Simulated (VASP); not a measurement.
Ga2Cu, 3 atoms in the cell. The structure is tetragonal, space group P4/mmm (No. 123). Conventional cell: a = 2.830 Å, b = 2.830 Å, c = 5.839 Å, α = 90.00°, β = 90.00°, γ = 90.00°. Ga (site symmetry 4mm) is surrounded by 1 Ga at 2.39 Å and 4 Cu at 2.64 Å. Cu (site symmetry 4/mmm) is surrounded by 8 Ga at 2.64 Å and 4 Cu at 2.83 Å. 

* Program: VASP 6.6.1
* Task: relaxation of cell and atoms
* Functional: PBE
* Potentials or basis: VASP PAW PBE potentials, release 64 (Ga_d, Cu)
* Cutoff: 520 eV
* k mesh: 12 × 12 × 6
* Occupations: gaussian, width 0.1 eV
* Spin: no spin polarisation
* Further INCAR settings: ALGO = Normal; EDIFF = 1e-06; IBRION = 2; EDIFFG = -0.01; NSW = 90; ISIF = 3

Potentials or basis: VASP PAW PBE potentials, release 64 (Ga_d, Cu).

Launch:

```sh
$ cat potpaw_PBE.64/Ga_d/POTCAR potpaw_PBE.64/Cu/POTCAR > POTCAR
$ mpirun -np 1 vasp_std > vasp.out
```

Hardware: 1 thread of Intel(R) Xeon(R) 6975P-C (Granite Rapids) (shared host).

Problem. Estimate the wall time of this run.

Solution. It took 3.6 min on 1 thread of Intel(R) Xeon(R) 6975P-C (Granite Rapids), on a shared host, peak memory 0.26 GiB. Counts: scf iterations 76, k points 112, ion steps 11.
